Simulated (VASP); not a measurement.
# NiTe2 (P-3m1) in VASP: single point with PBEsol

Aim: the single point of NiTe2 with PBEsol.

Program: VASP 6.6.1. These are calculated values, not measurements. Logs are shortened: lines on timing, memory, paths and dates and some standing lists are left out, and cuts for length are marked.

## (1) The cell of the first run

It takes space group P-3m1 (No. 164, trigonal). Conventional cell: a = 3.861 Å, b = 3.861 Å, c = 5.297 Å, α = 90.00°, β = 90.00°, γ = 120.00°. Ni (site symmetry -3m) has 6 Te at 2.59 Å within 3.4 Å. Te (site symmetry 3m) has 3 Ni at 2.59 Å and 6 Te at 3.46 Å within 3.5 Å.

## (2) Single point, PBEsol, collinear spin, ferromagnetic start

INCAR

```
ALGO     = Normal         # electronic algorithm
EDIFF    = 1E-6           # SCF threshold, eV
ENCUT    = 520            # plane-wave cutoff, eV
GGA      = PS             # functional
ISIF     = 2              # what is computed and relaxed
ISMEAR   = -1             # smearing method
ISPIN    = 2              # spin polarisation
LASPH    = T              # aspherical terms in the spheres
LCHARG   = F              # write CHGCAR
LMAXMIX  = 4              # l up to which the mixer works
LORBIT   = 11             # projections on sites
LREAL    = F              # projectors in reciprocal space
LWAVE    = F              # write WAVECAR
MAGMOM   = 0.4 0 0        # initial moments
NBANDS   = 22             # bands
NELM     = 150            # most SCF steps
NUPDOWN  = 0.4            # fixed moment
PREC     = Accurate       # precision mode
SIGMA    = 0.05           # smearing width, eV
```

KPOINTS

```
k-points
0
Gamma
  9 9 6
```

POSCAR

```
NiTe2
1.0
    3.8610000000      0.0000000000      0.0000000000
   -1.9305000000      3.3437240840      0.0000000000
    0.0000000000      0.0000000000      5.2970000000
Ni Te
1 2
Direct
    0.0000000000      0.0000000000      0.0000000000
    0.3333333333      0.6666666667      0.2500000000
    0.6666666667      0.3333333333      0.7500000000
```

Potentials or basis: VASP PAW PBE potentials, release 64 (Ni, Te).

On the command line:

```bash
> cat potpaw_PBE.64/Ni/POTCAR potpaw_PBE.64/Te/POTCAR > POTCAR
> mpirun -np 1 vasp_std > vasp.out
```

OUTCAR:

```text
EDIFF = 1E-6
   ENCUT = 520
   GGA = PS
   ISIF = 2
   ISMEAR = -1
   ISPIN = 2
   LASPH = T
   LORBIT = 11
   LREAL = F
   NELM = 150
   NUPDOWN = 0.4
   PREC = Accurate

 ion  position               nearest neighbor table
   1  0.000  0.000  0.000-   2 2.59   3 2.59   2 2.59   3 2.59   3 2.59   2 2.59
   2  0.333  0.667  0.250-   1 2.59   1 2.59   1 2.59   3 3.46   3 3.46   3 3.46   3 3.46   3 3.46
                             3 3.46
   3  0.667  0.333  0.750-   1 2.59   1 2.59   1 2.59   2 3.46   2 3.46   2 3.46   2 3.46   2 3.46
                             2 3.46

  LATTYP: Found a hexagonal cell.
 ALAT       =     3.8610000000
 C/A-ratio  =     1.3719243719

  Lattice vectors:

 A1 = (   3.8610000000,   0.0000000000,   0.0000000000)
 A2 = (  -1.9305000000,   3.3437240840,   0.0000000000)
 A3 = (   0.0000000000,   0.0000000000,   5.2970000000)

Analysis of symmetry for initial positions (statically):
=====================================================================
 Subroutine PRICEL returns:
 Original cell was already a primitive cell.

 Routine SETGRP: Setting up the symmetry group for a
 hexagonal supercell.

 Subroutine GETGRP returns: Found 12 space group operations
 (whereof 12 operations were pure point group operations)
 out of a pool of 24 trial point group operations.

The static configuration has the point symmetry D_3d.

Analysis of symmetry for dynamics (positions and initial velocities):
=====================================================================
 Subroutine PRICEL returns:
 Original cell was already a primitive cell.

 Routine SETGRP: Setting up the symmetry group for a
 hexagonal supercell.

 Subroutine GETGRP returns: Found 12 space group operations
 (whereof 12 operations were pure point group operations)
 out of a pool of 24 trial point group operations.

The dynamic configuration has the point symmetry D_3d.

Analysis of structural, dynamic, and magnetic symmetry:
=====================================================================
 Subroutine PRICEL returns:
 Original cell was already a primitive cell.

 Routine SETGRP: Setting up the symmetry group for a
 hexagonal supercell.

 Subroutine GETGRP returns: Found 12 space group operations
 (whereof 12 operations were pure point group operations)
 out of a pool of 24 trial point group operations.

The overall configuration has the point symmetry D_3d.

 Subroutine INISYM returns: Found 12 space group operations
 (whereof 12 operations are pure point group operations),
 and found     1 'primitive' translations

----------------------------------------------------------------------------------------

                                     Primitive cell

  volume of cell :      68.3849

  direct lattice vectors                    reciprocal lattice vectors
     3.861000000  0.000000000  0.000000000     0.259000259  0.149533869  0.000000000
    -1.930500000  3.343724084  0.000000000     0.000000000  0.299067739  0.000000000
     0.000000000  0.000000000  5.297000000     0.000000000  0.000000000  0.188786105

  length of vectors
     3.861000000  3.861000000  5.297000000     0.299067739  0.299067739  0.188786105

  position of ions in fractional coordinates (direct lattice)
     0.000000000  0.000000000  0.000000000
     0.333333333  0.666666667  0.250000000
     0.666666667  0.333333333  0.750000000

  ion indices of the primitive-cell ions
   primitive index   ion index
                 1           1
                 2           2
                 3           3

----------------------------------------------------------------------------------------

 KPOINTS: k-points

Automatic generation of k-mesh.
 Grid dimensions read from file:
 generate k-points for:    9    9    6

 Generating k-lattice:

  Cartesian coordinates                     Fractional coordinates (reciprocal lattice)
     0.028777807  0.016614874  0.000000000     0.111111111  0.000000000  0.000000000
     0.000000000  0.033229749  0.000000000     0.000000000  0.111111111  0.000000000
     0.000000000  0.000000000  0.031464351     0.000000000  0.000000000  0.166666667

  Length of vectors
     0.033229749  0.033229749  0.031464351

  Shift w.r.t. Gamma in fractional coordinates (k-lattice)
     0.000000000  0.000000000  0.000000000

 Subroutine IBZKPT returns following result:
 ===========================================

 Found     62 irreducible k-points:

 Following reciprocal coordinates:
            Coordinates               Weight
  0.000000  0.000000  0.000000      1.000000
  0.111111  0.000000  0.000000      6.000000
  0.222222  0.000000  0.000000      6.000000
  0.333333  0.000000  0.000000      6.000000
  0.444444  0.000000  0.000000      6.000000
  0.111111  0.111111  0.000000      6.000000
[... 16 lines left out ...]
  0.222222  0.111111  0.166667     12.000000
 -0.111111  0.333333  0.166667     12.000000
 [... further k-points ...]
   k-points           NKPTS =     62   k-points in BZ     NKDIM =     62   number of bands    NBANDS=     22
   number of dos      NEDOS =    301   number of ions     NIONS =      3
   total plane-waves  NPLWV =  36000
   dimension x,y,z NGX =    30 NGY =   30 NGZ =   40
   dimension x,y,z NGXF=    60 NGYF=   60 NGZF=   80
   ions per type =               1   2
   NGX,Y,Z   is equivalent  to a cutoff of  12.92, 12.92, 12.55 a.u.
   NGXF,Y,Z  is equivalent  to a cutoff of  25.83, 25.83, 25.11 a.u.
 SYSTEM =  unknown system
   PREC   = accura    normal or accurate (medium, high low for compatibility)
   ISTART =      0    job   : 0-new  1-cont  2-samecut
   ICHARG =      2    charge: 1-file 2-atom 10-const
   ISPIN  =      2    spin polarized calculation?
   LNONCOLLINEAR =      F non collinear calculations
   LSORBIT =      F    spin-orbit coupling
   LASPH  =      T    aspherical Exc in radial PAW
   ENCUT  =  520.0 eV  38.22 Ry    6.18 a.u.   7.18  7.18  9.85*2*pi/ulx,y,z
   NELM   =    150;   NELMIN=  2; NELMDL= -5     # of ELM steps
   EDIFF  = 0.1E-05   stopping-criterion for ELM
   LREAL  =      F    real-space projection
   EDIFFG = 0.1E-04   stopping-criterion for IOM
   NSW    =      0    number of steps for IOM
   IBRION =     -1    ionic relax: 0-MD 1-quasi-New 2-CG
   NFREE  =      0    steps in history (QN), initial steepest desc. (CG)
   ISIF   =      2    stress and relaxation
   ISYM   =      2    0-nonsym 1-usesym 2-fastsym
   POTIM  = 0.5000    time-step for ionic-motion
   TEBEG  =    0.0;   TEEND  =   0.0 temperature during run
   PSTRESS=    0.0 pullay stress
   NELECT =      22.0000    total number of electrons
   NUPDOWN=       0.4000    fix difference up-down
   EMIN   =  10.00;   EMAX   =-10.00  energy-range for DOS
   EFERMI =   0.00;   METHOD = LEGACY
   ISMEAR =    -1;   SIGMA  =   0.05  broadening in eV -4-tet -1-fermi 0-gaus
   EFERMI_NEDOS =   21; number of points for ismear=-14 and -15
   IALGO  =     38    algorithm
   IMIX   =      4    mixing-type and parameters
     AMIX     =   0.40;   BMIX     =  1.00
     AMIX_MAG =   1.60;   BMIX_MAG =  1.00
  volume/ion in A,a.u.               =      22.79       153.83
  Fermi-wavevector in a.u.,A,eV,Ry     =   1.121749  2.119798 17.120491  1.258321
  Thomas-Fermi vector in A             =   2.258404
   LORBIT       =     11    0 simple, 1 ext, 2 COOP (PROOUT), +10 PAW based schemes
   GGA     = PS    functional components
   LHFCALC =     F    Hartree Fock is set to
   AEXX    =    0.0000 exact exchange contribution
   IVDW    =     0    specifies the selected vdW correction
   LEPSILON=     F    determine dielectric tensor
   LRPA    =     F    only Hartree local field effects (RPA)
 spin polarized calculation
  energy-cutoff  :      520.00
  volume of cell :       68.38
 maximum number of plane-waves:      1862
 NGX is ok and might be reduce to    30
   NGX = 15   NGY = 15   NGZ = 19

 number of electron      21.9999987 magnetization       0.4000000

 Free energy of the ion-electron system (eV)
  ---------------------------------------------------
  ext. energy  EPLUGINS =         0.00000000
  ---------------------------------------------------
  free energy    TOTEN  =       -13.92988994 eV

  energy without entropy =      -13.91404737  energy(sigma->0) =      -13.92196866

 E-fermi :   7.7585     XC(G=0): -10.5642

 val. band max:        8.0595722748   @ k =   0.3333   0.1111   0.0000
 cond. band min:       7.7584836376   @ k =   0.3333   0.2222   0.0000
 fundamental gap:     -0.3010886372
 Fermi energy:         8.0601764411

 spin component 1

 k-point     1 :       0.0000    0.0000    0.0000
  band No.  band energies     occupation
      1      -5.8391      1.00000
      2      -2.5406      1.00000
      3       1.8322      1.00000
      4       4.2784      1.00000
      5       4.2784      1.00000
      6       5.7273      1.00000
[... 14 lines left out ...]
     21      17.7234      0.00000
     22      17.7234      0.00000

 k-point     2 :       0.1111    0.0000    0.0000
  band No.  band energies     occupation
      1      -5.7019      1.00000
      2      -2.5205      1.00000
      3       1.9891      1.00000
      4       4.1762      1.00000
      5       4.3082      1.00000
      6       5.6105      1.00000
[... 14 lines left out ...]
     21      18.1377      0.00000
     22      18.1771      0.00000
[... 523 lines left out ...]
     21      18.9421      0.00000
     22      19.8999      0.00000

 k-point    24 :      -0.1111    0.3333    0.1667
  band No.  band energies     occupation
      1      -4.8213      1.00000
      2      -2.7467      1.00000
      3       2.5978      1.00000
      4       3.9292      1.00000
      5       4.2857      1.00000
      6       4.3439      1.00000
[... 14 lines left out ...]
     21      18.4244      0.00000
     22      19.8511      0.00000

 [... further k-points ...]

 spin component 2

 k-point     1 :       0.0000    0.0000    0.0000
  band No.  band energies     occupation
      1      -5.7773      1.00000
      2      -2.4768      1.00000
      3       1.9016      1.00000
      4       4.4443      1.00000
      5       4.4443      1.00000
      6       5.8892      1.00000
[... 14 lines left out ...]
     21      17.8071      0.00000
     22      17.8071      0.00000

 k-point     2 :       0.1111    0.0000    0.0000
  band No.  band energies     occupation
      1      -5.6399      1.00000
      2      -2.4562      1.00000
      3       2.0585      1.00000
      4       4.3224      1.00000
      5       4.4736      1.00000
      6       5.7762      1.00000
[... 14 lines left out ...]
     21      18.2135      0.00000
     22      18.2469      0.00000
[... 523 lines left out ...]
     21      19.0087      0.00000
     22      19.9553      0.00000

 k-point    24 :      -0.1111    0.3333    0.1667
  band No.  band energies     occupation
      1      -4.7589      1.00000
      2      -2.6804      1.00000
      3       2.6685      1.00000
      4       4.0212      1.00000
      5       4.3665      1.00000
      6       4.5098      1.00000
[... 14 lines left out ...]
     21      18.4937      0.00000
     22      19.9240      0.00000

 [... further k-points ...]

------------------------ aborting loop because EDIFF is reached ----------------------------------------

  FORCE on cell =-STRESS in cart. coord.  units (eV):
  Direction    XX          YY          ZZ          XY          YZ          ZX
  --------------------------------------------------------------------------------------
  -------------------------------------------------------------------------------------
  Total       -1.2488247     -1.2488247     -1.3917615      0.0000000      0.0000000      0.0000000
  in kB      -29.2584864    -29.2584864    -32.6073265      0.0000000      0.0000000      0.0000000
  external PRESSURE =     -30.3747664 kB  Pullay stress =       0.0000000 kB

 VOLUME and BASIS-vectors are now :
 -----------------------------------------------------------------------------
  energy-cutoff  :      520.00
  volume of cell :       68.38
      direct lattice vectors                 reciprocal lattice vectors
     3.861000000  0.000000000  0.000000000     0.259000259  0.149533869  0.000000000
    -1.930500000  3.343724084  0.000000000     0.000000000  0.299067739  0.000000000
     0.000000000  0.000000000  5.297000000     0.000000000  0.000000000  0.188786105

 POSITION                                       TOTAL-FORCE (eV/Angst)
 -----------------------------------------------------------------------------------
      0.00000      0.00000      0.00000         0.000000      0.000000      0.000000
     -0.00000      2.22915      1.32425        -0.000000      0.000000     -0.221945
      1.93050      1.11457      3.97275         0.000000     -0.000000      0.221945
 -----------------------------------------------------------------------------------
    total drift:                                0.000000      0.000000     -0.000000

  FREE ENERGIE OF THE ION-ELECTRON SYSTEM (eV)
  ---------------------------------------------------
  free  energy   TOTEN  =       -13.9298899411 eV

  energy  without entropy=      -13.9140473744  energy(sigma->0) =      -13.92196866

 total charge

# of ion       s       p       d       tot
------------------------------------------
    1        0.438   0.489   8.392   9.319
    2        1.403   1.850   0.061   3.314
    3        1.403   1.850   0.061   3.314
--------------------------------------------------
tot          3.244   4.190   8.513  15.947

 magnetization (x)

# of ion       s       p       d       tot
------------------------------------------
    1        0.001   0.008   0.185   0.194
    2        0.007   0.047   0.002   0.056
    3        0.007   0.047   0.002   0.056
--------------------------------------------------
tot          0.015   0.102   0.190   0.307
```

Run time: 2.1 min. Hardware: 1 thread of Intel Xeon Platinum 8488C (Sapphire Rapids), shared host; peak memory 0.3 GiB.

Results:

* Free energy: -13.9299 eV
* Pressure: -3.0 GPa
* Largest force: 0.222 eV/Å
* Net moment: 0.40 μB per cell
* Site moments: Ni +0.19; Te +0.06 μB
* Valence electrons inside the program's atomic spheres: Ni 9.32; Te 3.31

Forces in eV/Å, atoms in the order of the input:
```
Ni   0.000  0.000  0.000
Te   0.000  0.000 -0.222
Te   0.000  0.000  0.222
```

Stress tensor (GPa, compression positive):
```
-2.93  0.00  0.00
 0.00 -2.93  0.00
 0.00  0.00 -3.26
```

Caveat: the cell stands under tension; the PAW data sets were made with another functional, which shifts forces and pressure a little; spin-orbit coupling is left out, which moves the levels of the heavy elements; the total moment is fixed, so each spin has its own Fermi level and the state may be an excited one.
